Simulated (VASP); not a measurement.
# Al in VASP: relaxation of the atoms with PBE

Aim: the relaxation of the atoms of Al with PBE.

All numbers are computed with VASP 6.6.1; they aren't measurements. Logs are shortened: lines on timing, memory, paths and dates and some standing lists are left out, and cuts for length are marked.

## 1. The cell of the first run

The cell holds a slab with vacuum, 13 atoms: a = 5.714 Å, b = 5.714 Å, c = 19.675 Å, α = 90.00°, β = 90.00°, γ = 90.00°.

## 2. Relaxation of the atoms, PBE

INCAR reads:

```
ALGO = Normal
DIPOL = 0.5 0.5 0.327
EDIFF = 1E-6
EDIFFG = -0.025
ENCUT = 520
GGA = PE
IBRION = 2
IDIPOL = 3
ISIF = 2
ISMEAR = 0
LASPH = T
LCHARG = F
LDIPOL = T
LREAL = F
LWAVE = F
NELM = 100
NSW = 36
PREC = Accurate
SIGMA = 0.1
```

KPOINTS reads:

```
k-points
0
Gamma
  5 5 1
```

POSCAR reads:

```
Al
1.0
    5.7135165838      0.0000000000      0.0000000000
    0.0000000000      5.7135165838      0.0000000000
    0.0000000000      0.0000000000     19.6746954281
Al
13
Selective dynamics
Direct
    0.2500000000      0.2500000000      0.2033068321  F F F
    0.2500000000      0.7500000000      0.2033068321  F F F
    0.7500000000      0.2500000000      0.2033068321  F F F
    0.7500000000      0.7500000000      0.2033068321  F F F
    0.0000000000      0.0000000000      0.3092728605  F F F
    0.0000000000      0.5000000000      0.3092728605  F F F
    0.5000000000      0.0000000000      0.3092728605  F F F
    0.5000000000      0.5000000000      0.3092728605  F F F
    0.2500000000      0.2500000000      0.4154928577  F F F
    0.2500000000      0.7500000000      0.4154928577  F F F
    0.7500000000      0.2500000000      0.4154928577  F F F
    0.7500000000      0.7500000000      0.4154928577  F F F
    0.2500000000      0.2500000000      0.5384934911  F F T
```

Potentials or basis: VASP PAW PBE potentials, release 64 (Al).

The run is started by

```sh
$ cat potpaw_PBE.64/Al/POTCAR > POTCAR
$ mpirun -np 1 vasp_std > vasp.out
```

OUTCAR:

```text
EDIFF = 1E-6
   EDIFFG = -0.025
   ENCUT = 520
   GGA = PE
   IBRION = 2
   ISIF = 2
   ISMEAR = 0
   LASPH = T
   LREAL = F
   NELM = 100
   NSW = 36
   PREC = Accurate

 ion  position               nearest neighbor table
   1  0.250  0.250  0.203-   2 2.86   3 2.86   2 2.86   3 2.86   7 2.90   8 2.90   5 2.90   6 2.90

   2  0.250  0.750  0.203-   1 2.86   4 2.86   1 2.86   4 2.86   7 2.90   8 2.90   5 2.90   6 2.90

   3  0.750  0.250  0.203-   1 2.86   4 2.86   4 2.86   1 2.86   7 2.90   8 2.90   5 2.90   6 2.90
[... 15 lines left out ...]
  11  0.750  0.250  0.415-   9 2.86  12 2.86  12 2.86   9 2.86   5 2.91   6 2.91   7 2.91   8 2.91

  12  0.750  0.750  0.415-  10 2.86  11 2.86  11 2.86  10 2.86   5 2.91   6 2.91   7 2.91   8 2.91

  13  0.250  0.250  0.538-   9 2.42

  LATTYP: Found a simple tetragonal cell.
 ALAT       =     5.7135165838
 C/A-ratio  =     3.4435351923

  Lattice vectors:

 A1 = (   5.7135165838,   0.0000000000,   0.0000000000)
 A2 = (   0.0000000000,   5.7135165838,   0.0000000000)
 A3 = (   0.0000000000,   0.0000000000,  19.6746954281)

Analysis of symmetry for initial positions (statically):
=====================================================================
 Subroutine PRICEL returns:
 Original cell was already a primitive cell.

 Routine SETGRP: Setting up the symmetry group for a
 simple tetragonal supercell.

 Subroutine GETGRP returns: Found  8 space group operations
 (whereof  2 operations were pure point group operations)
 out of a pool of 16 trial point group operations.

The static configuration has the point symmetry C_1h.
 The point group associated with its full space group is C_4v.

Analysis of symmetry for dynamics (positions and initial velocities):
=====================================================================
 Subroutine PRICEL returns:
 Original cell was already a primitive cell.

 Routine SETGRP: Setting up the symmetry group for a
 simple tetragonal supercell.

 Subroutine GETGRP returns: Found  8 space group operations
 (whereof  2 operations were pure point group operations)
 out of a pool of 16 trial point group operations.

The dynamic configuration has the point symmetry C_1h.
 The point group associated with its full space group is C_4v.

Analysis of constrained symmetry for selective dynamics:
[... 149 lines left out ...]
  energy-cutoff  :      520.00
  volume of cell :      642.27
 maximum number of plane-waves:     17320
   NGX = 21   NGY = 21   NGZ = 73

 dipolmoment           0.000000      0.000000      0.126006 electrons x Angstroem

--------------------------------------- Ionic step        1  -------------------------------------------

 number of electron      38.9999999 magnetization

 Free energy of the ion-electron system (eV)
  ---------------------------------------------------
  ext. energy  EPLUGINS =         0.00000000
  ---------------------------------------------------
  free energy    TOTEN  =       -43.49118969 eV

  energy without entropy =      -43.47722264  energy(sigma->0) =      -43.48420617

------------------------ aborting loop because EDIFF is reached ----------------------------------------

  FORCE on cell =-STRESS in cart. coord.  units (eV):
  Direction    XX          YY          ZZ          XY          YZ          ZX
  --------------------------------------------------------------------------------------
  -------------------------------------------------------------------------------------
  Total       -8.6446389     -8.6446389      3.0467039      0.0000000     -0.0000000      0.0000000
  in kB      -21.5646512    -21.5646512      7.6002140      0.0000000     -0.0000000      0.0000000
  external PRESSURE =     -11.8430295 kB  Pullay stress =       0.0000000 kB
[... 36 lines left out ...]
 number of electron      38.9999999 magnetization

------------------------ aborting loop because EDIFF is reached ----------------------------------------

 vacuum level on the upper side and lower side of the slab       (xc-potential included)        -0.347         0.013

  FORCE on cell =-STRESS in cart. coord.  units (eV):
  Direction    XX          YY          ZZ          XY          YZ          ZX
  --------------------------------------------------------------------------------------
  -------------------------------------------------------------------------------------
  Total       -8.5639373     -8.5639373      1.9145163      0.0000000      0.0000000      0.0000000
  in kB      -21.3633355    -21.3633355      4.7758936      0.0000000      0.0000000      0.0000000
  external PRESSURE =     -12.6502591 kB  Pullay stress =       0.0000000 kB
[... 81 lines left out ...]
--------------------------------------- Ionic step        4  -------------------------------------------

 number of electron      38.9999999 magnetization

 dipolmoment           0.000000      0.000000     -0.064076 electrons x Angstroem

 Free energy of the ion-electron system (eV)
  ---------------------------------------------------
  ext. energy  EPLUGINS =         0.00000000
  ---------------------------------------------------
  free energy    TOTEN  =       -43.60859699 eV

  energy without entropy =      -43.59127069  energy(sigma->0) =      -43.59993384

 E-fermi :  -0.0569     XC(G=0):  -4.6964

 val. band max:       -0.0748507857   @ k =   0.0000   0.0000   0.0000
 cond. band min:      -0.0359573840   @ k =   0.4000   0.4000   0.0000
 fundamental gap:      0.0388934017
 Fermi energy:        -0.0568773570

 k-point     1 :       0.0000    0.0000    0.0000
  band No.  band energies     occupation
      1     -10.1850      2.00000
      2      -8.1466      2.00000
      3      -5.8776      2.00000
      4      -5.7808      2.00000
      5      -5.6732      2.00000
      6      -5.6732      2.00000
[... 163 lines left out ...]
     25       1.2259      0.00000
     26       1.7532      0.00000

------------------------ aborting loop because EDIFF is reached ----------------------------------------

 vacuum level on the upper side and lower side of the slab       (xc-potential included)        -0.435        -0.035

  FORCE on cell =-STRESS in cart. coord.  units (eV):
  Direction    XX          YY          ZZ          XY          YZ          ZX
  --------------------------------------------------------------------------------------
  -------------------------------------------------------------------------------------
  Total       -8.3889753     -8.3889753     -0.2799621      0.0000000      0.0000000     -0.0000000
  in kB      -20.9268806    -20.9268806     -0.6983849      0.0000000      0.0000000     -0.0000000
  external PRESSURE =     -14.1840487 kB  Pullay stress =       0.0000000 kB
[... 28 lines left out ...]
  FREE ENERGIE OF THE ION-ELECTRON SYSTEM (eV)
  ---------------------------------------------------
  free  energy   TOTEN  =       -43.6085969883 eV

  energy  without entropy=      -43.5912706863  energy(sigma->0) =      -43.59993384

 reached required accuracy - stopping structural energy minimisation

 vacuum level on the upper side and lower side of the slab         3.751         4.164
```

OSZICAR:

```text
N       E                     dE             d eps       ncg     rms          rms(c)
DAV:   1     0.145398977834E+03    0.14540E+03   -0.11828E+04   312   0.105E+03
DAV:   2    -0.346150349426E+02   -0.18001E+03   -0.17576E+03   410   0.165E+02
DAV:   3    -0.451870360938E+02   -0.10572E+02   -0.10245E+02   408   0.398E+01
[... 53 lines left out ...]
DAV:   2    -0.436087058316E+02   -0.81089E-04   -0.15542E-03   390   0.150E-01    0.303E-02
DAV:   3    -0.436085957247E+02    0.11011E-03   -0.70367E-04   380   0.112E-01    0.118E-02
DAV:   4    -0.436085951774E+02    0.54727E-06   -0.46051E-05   414   0.332E-02    0.107E-02
DAV:   5    -0.436085962596E+02   -0.10821E-05   -0.54417E-06   420   0.110E-02    0.764E-03
DAV:   6    -0.436085969883E+02   -0.72878E-06   -0.12325E-06   274   0.497E-03
   4 F= -.43608597E+02 E0= -.43599934E+02  d E =-.117407E+00
```

CONTCAR:

```text
Al
   1.00000000000000
     5.7135165837999997    0.0000000000000000    0.0000000000000000
     0.0000000000000000    5.7135165837999997    0.0000000000000000
     0.0000000000000000    0.0000000000000000   19.6746954281000015
  Al
    13
Selective dynamics
Direct
[... 14 lines left out ...]
  0.00000000E+00  0.00000000E+00  0.00000000E+00
  0.00000000E+00  0.00000000E+00  0.00000000E+00
  0.00000000E+00  0.00000000E+00  0.00000000E+00
  0.00000000E+00  0.00000000E+00  0.00000000E+00
  0.00000000E+00  0.00000000E+00  0.00000000E+00
  0.00000000E+00  0.00000000E+00  0.00000000E+00
  0.00000000E+00  0.00000000E+00  0.00000000E+00
  0.00000000E+00  0.00000000E+00  0.00000000E+00
  0.00000000E+00  0.00000000E+00  0.00000000E+00
  0.00000000E+00  0.00000000E+00  0.00000000E+00
  0.00000000E+00  0.00000000E+00  0.00000000E+00
  0.00000000E+00  0.00000000E+00  0.00000000E+00
  0.00000000E+00  0.00000000E+00  0.00000000E+00
```

Run time: 9 min. Hardware: 1 thread of Intel Xeon Platinum 8259CL at 2.50GHz (Skylake/Cascade Lake), shared host; peak memory 0.62 GiB.

What came out:

```yaml
Free_energy: -43.6086 eV
Energy_gained_by_relaxing: 9.0 meV/atom
Ionic_steps: 4
```

Step by step:
```tsv
step	energy change (eV)	largest force on free atoms (eV/Å)	pressure (GPa)
1	0.0000	1.2711	-1.18
2	-0.0633	0.8086	-1.27
3	-0.1170	0.0610	-1.43
4	-0.1174	0.0126	-1.42
```

Final structure:
```xyz
13
Lattice="5.7135 0.0000 0.0000 0.0000 5.7135 0.0000 0.0000 0.0000 19.6747" Properties=species:S:1:pos:R:3 pbc="T T T"
Al    1.4284    1.4284    4.0000
Al    1.4284    4.2851    4.0000
Al    4.2851    1.4284    4.0000
Al    4.2851    4.2851    4.0000
Al    0.0000    0.0000    6.0848
Al    0.0000    2.8568    6.0848
Al    2.8568    0.0000    6.0848
Al    2.8568    2.8568    6.0848
Al    1.4284    1.4284    8.1747
Al    1.4284    4.2851    8.1747
Al    4.2851    1.4284    8.1747
Al    4.2851    4.2851    8.1747
Al    1.4284    1.4284   10.8028
```
